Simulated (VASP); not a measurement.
# GaCu3 (Pm-3m) in VASP: notebook

The runs below take GaCu3 through single point, relaxation of cell and atoms, with PBEsol.

Everything below comes from runs of VASP 6.6.1. Logs are shortened: lines on timing, memory, paths and dates and some standing lists are left out, and cuts for length are marked.

### Step 1. The cell of the first run

The structure is cubic, space group Pm-3m (No. 221). Conventional cell: a = 3.635 Å, b = 3.635 Å, c = 3.635 Å, α = 90.00°, β = 90.00°, γ = 90.00°. Ga (site symmetry m-3m) has 12 Cu at 2.57 Å within 3.4 Å. Cu (site symmetry 4/mmm) has 4 Ga at 2.57 Å and 8 Cu at 2.57 Å within 3.4 Å.

### Step 2. Single point, PBEsol

Input file INCAR:

```
PREC = Accurate
ENCUT = 520
EDIFF = 1E-7
ISMEAR = -1
SIGMA = 0.1
LREAL = F
LASPH = T
NELM = 80
ALGO = Normal
ISIF = 2
LWAVE = F
LCHARG = T
GGA = PS
LELF = T
LVHAR = T
NBANDS = 31
```

Input file KPOINTS:

```
regular mesh
0
Gamma
  11 11 11
```

Input file POSCAR:

```
GaCu3
1.0
    3.6354701499      0.0000000000      0.0000000000
    0.0000000000      3.6354701499      0.0000000000
    0.0000000000      0.0000000000      3.6354701499
Ga Cu
1 3
Direct
    0.0000000000      0.0000000000      0.0000000000
    0.5000000000      0.0000000000      0.5000000000
    0.5000000000      0.5000000000      0.0000000000
    0.0000000000      0.5000000000      0.5000000000
```

Potentials or basis: VASP PAW PBE potentials, release 64 (Ga_d, Cu).

Launch:

```sh
> cat potpaw_PBE.64/Ga_d/POTCAR potpaw_PBE.64/Cu/POTCAR > POTCAR
> mpirun -np 1 vasp_std > vasp.out
```

OUTCAR:

```text
PREC = Accurate
   ENCUT = 520
   EDIFF = 1E-7
   ISMEAR = -1
   LREAL = F
   LASPH = T
   NELM = 80
   ISIF = 2
   GGA = PS

 ion  position               nearest neighbor table
   1  0.000  0.000  0.000-   2 2.57   3 2.57   4 2.57   2 2.57   4 2.57   3 2.57   4 2.57   4 2.57
                             2 2.57   3 2.57   2 2.57   3 2.57
   2  0.500  0.000  0.500-   1 2.57   3 2.57   4 2.57   1 2.57   3 2.57   3 2.57   4 2.57   3 2.57
                             1 2.57   4 2.57   1 2.57   4 2.57
   3  0.500  0.500  0.000-   1 2.57   2 2.57   4 2.57   2 2.57   4 2.57   1 2.57   2 2.57   2 2.57
                             1 2.57   4 2.57   4 2.57   1 2.57
   4  0.000  0.500  0.500-   1 2.57   2 2.57   3 2.57   1 2.57   3 2.57   1 2.57   2 2.57   1 2.57
                             2 2.57   3 2.57   3 2.57   2 2.57

  LATTYP: Found a simple cubic cell.
 ALAT       =     3.6354701499

  Lattice vectors:

 A1 = (   3.6354701499,   0.0000000000,   0.0000000000)
 A2 = (   0.0000000000,   3.6354701499,   0.0000000000)
 A3 = (   0.0000000000,   0.0000000000,   3.6354701499)

Analysis of symmetry for initial positions (statically):
=====================================================================
 Subroutine PRICEL returns:
 Original cell was already a primitive cell.

 Routine SETGRP: Setting up the symmetry group for a
 simple cubic supercell.

 Subroutine GETGRP returns: Found 48 space group operations
 (whereof 48 operations were pure point group operations)
 out of a pool of 48 trial point group operations.

The static configuration has the point symmetry O_h .

Analysis of symmetry for dynamics (positions and initial velocities):
=====================================================================
 Subroutine PRICEL returns:
 Original cell was already a primitive cell.

 Routine SETGRP: Setting up the symmetry group for a
 simple cubic supercell.

 Subroutine GETGRP returns: Found 48 space group operations
 (whereof 48 operations were pure point group operations)
 out of a pool of 48 trial point group operations.

The dynamic configuration has the point symmetry O_h .

 Subroutine INISYM returns: Found 48 space group operations
 (whereof 48 operations are pure point group operations),
 and found     1 'primitive' translations

----------------------------------------------------------------------------------------

                                     Primitive cell

  volume of cell :      48.0487

  direct lattice vectors                    reciprocal lattice vectors
     3.635470150  0.000000000  0.000000000     0.275067587  0.000000000  0.000000000
     0.000000000  3.635470150  0.000000000     0.000000000  0.275067587  0.000000000
     0.000000000  0.000000000  3.635470150     0.000000000  0.000000000  0.275067587

  length of vectors
     3.635470150  3.635470150  3.635470150     0.275067587  0.275067587  0.275067587

  position of ions in fractional coordinates (direct lattice)
     0.000000000  0.000000000  0.000000000
     0.500000000  0.000000000  0.500000000
     0.500000000  0.500000000  0.000000000
     0.000000000  0.500000000  0.500000000

  ion indices of the primitive-cell ions
   primitive index   ion index
                 1           1
                 2           2
                 3           3
                 4           4

----------------------------------------------------------------------------------------

 KPOINTS: regular mesh

Automatic generation of k-mesh.
 Grid dimensions read from file:
 generate k-points for:   11   11   11

 Generating k-lattice:

  Cartesian coordinates                     Fractional coordinates (reciprocal lattice)
     0.025006144  0.000000000  0.000000000     0.090909091  0.000000000  0.000000000
     0.000000000  0.025006144  0.000000000     0.000000000  0.090909091  0.000000000
     0.000000000  0.000000000  0.025006144     0.000000000  0.000000000  0.090909091

  Length of vectors
     0.025006144  0.025006144  0.025006144

  Shift w.r.t. Gamma in fractional coordinates (k-lattice)
     0.000000000  0.000000000  0.000000000

 Subroutine IBZKPT returns following result:
 ===========================================

 Found     56 irreducible k-points:

 Following reciprocal coordinates:
            Coordinates               Weight
  0.000000  0.000000  0.000000      1.000000
  0.090909  0.000000  0.000000      6.000000
  0.181818  0.000000  0.000000      6.000000
  0.272727  0.000000  0.000000      6.000000
  0.363636  0.000000  0.000000      6.000000
  0.454545  0.000000  0.000000      6.000000
[... 16 lines left out ...]
  0.181818  0.090909  0.090909     24.000000
  0.272727  0.090909  0.090909     24.000000
 [... further k-points ...]
   k-points           NKPTS =     56   k-points in BZ     NKDIM =     56   number of bands    NBANDS=     31
   number of dos      NEDOS =    301   number of ions     NIONS =      4
   total plane-waves  NPLWV =  21952
   dimension x,y,z NGX =    28 NGY =   28 NGZ =   28
   dimension x,y,z NGXF=    56 NGYF=   56 NGZF=   56
   ions per type =               1   3
   NGX,Y,Z   is equivalent  to a cutoff of  12.80, 12.80, 12.80 a.u.
   NGXF,Y,Z  is equivalent  to a cutoff of  25.61, 25.61, 25.61 a.u.
 SYSTEM =  unknown system
   PREC   = accura    normal or accurate (medium, high low for compatibility)
   ISTART =      0    job   : 0-new  1-cont  2-samecut
   ICHARG =      2    charge: 1-file 2-atom 10-const
   ISPIN  =      1    spin polarized calculation?
   LNONCOLLINEAR =      F non collinear calculations
   LSORBIT =      F    spin-orbit coupling
   LASPH  =      T    aspherical Exc in radial PAW
   ENCUT  =  520.0 eV  38.22 Ry    6.18 a.u.   6.76  6.76  6.76*2*pi/ulx,y,z
   NELM   =     80;   NELMIN=  2; NELMDL= -5     # of ELM steps
   EDIFF  = 0.1E-06   stopping-criterion for ELM
   LREAL  =      F    real-space projection
   EDIFFG = 0.1E-05   stopping-criterion for IOM
   NSW    =      0    number of steps for IOM
   IBRION =     -1    ionic relax: 0-MD 1-quasi-New 2-CG
   NFREE  =      0    steps in history (QN), initial steepest desc. (CG)
   ISIF   =      2    stress and relaxation
   ISYM   =      2    0-nonsym 1-usesym 2-fastsym
   POTIM  = 0.5000    time-step for ionic-motion
   TEBEG  =    0.0;   TEEND  =   0.0 temperature during run
   PSTRESS=    0.0 pullay stress
   NELECT =      46.0000    total number of electrons
   NUPDOWN=      -1.0000    fix difference up-down
   EMIN   =  10.00;   EMAX   =-10.00  energy-range for DOS
   EFERMI =   0.00;   METHOD = LEGACY
   ISMEAR =    -1;   SIGMA  =   0.10  broadening in eV -4-tet -1-fermi 0-gaus
   EFERMI_NEDOS =   21; number of points for ismear=-14 and -15
   IALGO  =     38    algorithm
   IMIX   =      4    mixing-type and parameters
     AMIX     =   0.40;   BMIX     =  1.00
     AMIX_MAG =   1.60;   BMIX_MAG =  1.00
  volume/ion in A,a.u.               =      12.01        81.06
  Fermi-wavevector in a.u.,A,eV,Ry     =   1.613492  3.049058 35.420822  2.603357
  Thomas-Fermi vector in A             =   2.708553
   LORBIT       =      0    0 simple, 1 ext, 2 COOP (PROOUT), +10 PAW based schemes
   GGA     = PS    functional components
   LHFCALC =     F    Hartree Fock is set to
   AEXX    =    0.0000 exact exchange contribution
   IVDW    =     0    specifies the selected vdW correction
   LEPSILON=     F    determine dielectric tensor
   LRPA    =     F    only Hartree local field effects (RPA)
 non-spin polarized calculation
  energy-cutoff  :      520.00
  volume of cell :       48.05
 maximum number of plane-waves:      1319
 NGX is ok and might be reduce to    28
   NGX = 13   NGY = 13   NGZ = 13

 number of electron      45.9999974 magnetization

 Free energy of the ion-electron system (eV)
  ---------------------------------------------------
  ext. energy  EPLUGINS =         0.00000000
  ---------------------------------------------------
  free energy    TOTEN  =       -16.75288186 eV

  energy without entropy =      -16.71651776  energy(sigma->0) =      -16.73469981

 E-fermi :   8.2119     XC(G=0): -13.0347

 val. band max:        8.1223054994   @ k =   0.4545   0.2727   0.1818
 cond. band min:       8.2176334868   @ k =   0.1818   0.0909   0.0909
 fundamental gap:      0.0953279873
 Fermi energy:         8.2119029411

 k-point     1 :       0.0000    0.0000    0.0000
  band No.  band energies     occupation
      1      -6.7569      2.00000
      2      -6.7569      2.00000
      3      -6.7036      2.00000
      4      -6.7036      2.00000
      5      -6.7036      2.00000
      6      -3.0453      2.00000
[... 23 lines left out ...]
     30      18.5140      0.00000
     31      20.0917      0.00000

 k-point     2 :       0.0909    0.0000    0.0000
  band No.  band energies     occupation
      1      -6.7555      2.00000
      2      -6.7510      2.00000
      3      -6.7039      2.00000
      4      -6.7039      2.00000
      5      -6.7032      2.00000
      6      -2.9499      2.00000
[... 23 lines left out ...]
     30      18.1969      0.00000
     31      19.6346      0.00000

 k-point     3 :       0.1818    0.0000    0.0000
  band No.  band energies     occupation
      1      -6.7517      2.00000
      2      -6.7352      2.00000
      3      -6.7045      2.00000
      4      -6.7045      2.00000
      5      -6.7020      2.00000
      6      -2.6654      2.00000
[... 23 lines left out ...]
     30      17.2595      0.00000
     31      18.6346      0.00000

 k-point     4 :       0.2727    0.0000    0.0000
  band No.  band energies     occupation
      1      -6.7467      2.00000
      2      -6.7148      2.00000
      3      -6.7053      2.00000
      4      -6.7053      2.00000
      5      -6.7004      2.00000
      6      -2.1999      2.00000
[... 635 lines left out ...]
     30      17.5888      0.00000
     31      19.4852      0.00000

 k-point    23 :       0.1818    0.0909    0.0909
  band No.  band energies     occupation
      1      -6.7429      2.00000
      2      -6.7305      2.00000
      3      -6.7053      2.00000
      4      -6.7052      2.00000
      5      -6.7027      2.00000
      6      -2.4779      2.00000
[... 23 lines left out ...]
     30      17.7708      0.00000
     31      19.1061      0.00000

 k-point    24 :       0.2727    0.0909    0.0909
  band No.  band energies     occupation
      1      -6.7385      2.00000
      2      -6.7114      2.00000
      3      -6.7068      2.00000
      4      -6.7063      2.00000
      5      -6.7010      2.00000
      6      -2.0172      2.00000
[... 23 lines left out ...]
     30      18.2810      0.00000
     31      18.5726      0.00000

 [... further k-points ...]

------------------------ aborting loop because EDIFF is reached ----------------------------------------

  FORCE on cell =-STRESS in cart. coord.  units (eV):
  Direction    XX          YY          ZZ          XY          YZ          ZX
  --------------------------------------------------------------------------------------
  -------------------------------------------------------------------------------------
  Total        0.1730509      0.1730509      0.1730509      0.0000000      0.0000000      0.0000000
  in kB        5.7703587      5.7703587      5.7703587      0.0000000      0.0000000      0.0000000
  external PRESSURE =       5.7703587 kB  Pullay stress =       0.0000000 kB

 VOLUME and BASIS-vectors are now :
 -----------------------------------------------------------------------------
  energy-cutoff  :      520.00
  volume of cell :       48.05
      direct lattice vectors                 reciprocal lattice vectors
     3.635470150  0.000000000  0.000000000     0.275067587  0.000000000  0.000000000
     0.000000000  3.635470150  0.000000000     0.000000000  0.275067587  0.000000000
     0.000000000  0.000000000  3.635470150     0.000000000  0.000000000  0.275067587

 POSITION                                       TOTAL-FORCE (eV/Angst)
 -----------------------------------------------------------------------------------
      0.00000      0.00000      0.00000         0.000000      0.000000      0.000000
      1.81774      0.00000      1.81774         0.000000      0.000000      0.000000
      1.81774      1.81774      0.00000         0.000000      0.000000      0.000000
      0.00000      1.81774      1.81774         0.000000      0.000000      0.000000
 -----------------------------------------------------------------------------------
    total drift:                                0.000000      0.000000      0.000000

  FREE ENERGIE OF THE ION-ELECTRON SYSTEM (eV)
  ---------------------------------------------------
  free  energy   TOTEN  =       -16.7528818559 eV

  energy  without entropy=      -16.7165177593  energy(sigma->0) =      -16.73469981
```

It took 2.3 min on 1 thread of Intel Xeon 8259CL, shared host; peak memory 0.2 GiB.

Results:

* Free energy: -16.7529 eV
* Pressure: 0.6 GPa
* Band gap on the k mesh: zero (bands 23 and 24 overlap by 4.83 eV)

Levels at points of the mesh, in eV from the Fermi level:
```tsv
k point	band 19	band 20	band 21	band 22	band 23	band 24	band 25	band 26	band 27	band 28
(0.00, 0.00, 0.00)	-1.96	-1.96	-1.96	-0.45	-0.45	-0.45	3.79	5.25	5.25	10.30
```

Caveat: the PAW data sets were made with another functional, which shifts forces and pressure a little.

### Step 3. Relaxation of cell and atoms, PBEsol

This run uses another cell than the first one, of 12.11 Å³/atom.

Input file INCAR:

```
SYSTEM = GaCu3
ALGO = Normal
EDIFF = 1E-6
EDIFFG = -0.02
ENCUT = 600
GGA = PS
IBRION = 2
ISIF = 3
ISMEAR = -1
LASPH = .TRUE.
LCHARG = .FALSE.
LREAL = .FALSE.
LWAVE = .FALSE.
NELM = 60
NSW = 80
PREC = Accurate
SIGMA = 0.1
```

Input file KPOINTS:

```
k-points
0
G
  11 11 11
  0 0 0
```

Input file POSCAR:

```
GaCu3
1.0
    3.6453950000      0.0000000000      0.0000000000
    0.0000000000      3.6453950000      0.0000000000
    0.0000000000      0.0000000000      3.6453950000
Ga Cu
1 3
Direct
    0.0000000000      0.0000000000      0.0000000000
    0.5000000000      0.0000000000      0.5000000000
    0.5000000000      0.5000000000      0.0000000000
    0.0000000000      0.5000000000      0.5000000000
```

Potentials or basis: VASP PAW PBE potentials, release 64 (Ga_d, Cu).

Launch:

```sh
> cat potpaw_PBE.64/Ga_d/POTCAR potpaw_PBE.64/Cu/POTCAR > POTCAR
> mpirun -np 1 vasp_std > vasp.out
```

Run time: 3.5 min. Hardware: 1 thread of Intel Xeon 8259CL, shared host; peak memory 0.23 GiB.

Results (log left out):

```yaml
Free_energy: -16.7535 eV
Relaxed_volume: 12.04 Å³/atom
Relaxed_cell: a = 3.639 Å, b = 3.639 Å, c = 3.639 Å, α = 90.00°, β = 90.00°, γ = 90.00°
Space_group_after_relaxing_to_0.1_Å: Pm-3m (No. 221)
Energy_gained_by_relaxing: 0.1 meV/atom
Ionic_steps: 2
Pressure_after_relaxing: 0.2 GPa
Band_gap_on_the_k_mesh: zero (bands 23 and 24 overlap by 4.82 eV)
```

The path:
```csv
step,energy change (eV),largest force (eV/Å),pressure (GPa),volume (Å³)
1,0.0000,0.0000,-0.51,48.44
2,-0.0003,0.0000,0.25,48.17
```

Final structure:
```
Ga Cu
1.0
     3.63860    0.00000    0.00000
     0.00000    3.63860    0.00000
     0.00000    0.00000    3.63860
Ga Cu
1 3
Direct
  0.00000 0.00000 0.00000
  0.50000 0.00000 0.50000
  0.50000 0.50000 0.00000
  0.00000 0.50000 0.50000
```

Levels at points of the mesh, in eV from the Fermi level:
| k point | band 19 | band 20 | band 21 | band 22 | band 23 | band 24 | band 25 | band 26 | band 27 |
| --- | --- | --- | --- | --- | --- | --- | --- | --- | --- |
| (0.00, 0.00, 0.00) | -1.96 | -1.96 | -1.96 | -0.45 | -0.45 | -0.45 | 3.77 | 5.23 | 5.23 |

Caveat: the PAW data sets were made with another functional, which shifts forces and pressure a little.

The gap in the log of VASP goes by the Fermi energy; the results here count the filled bands.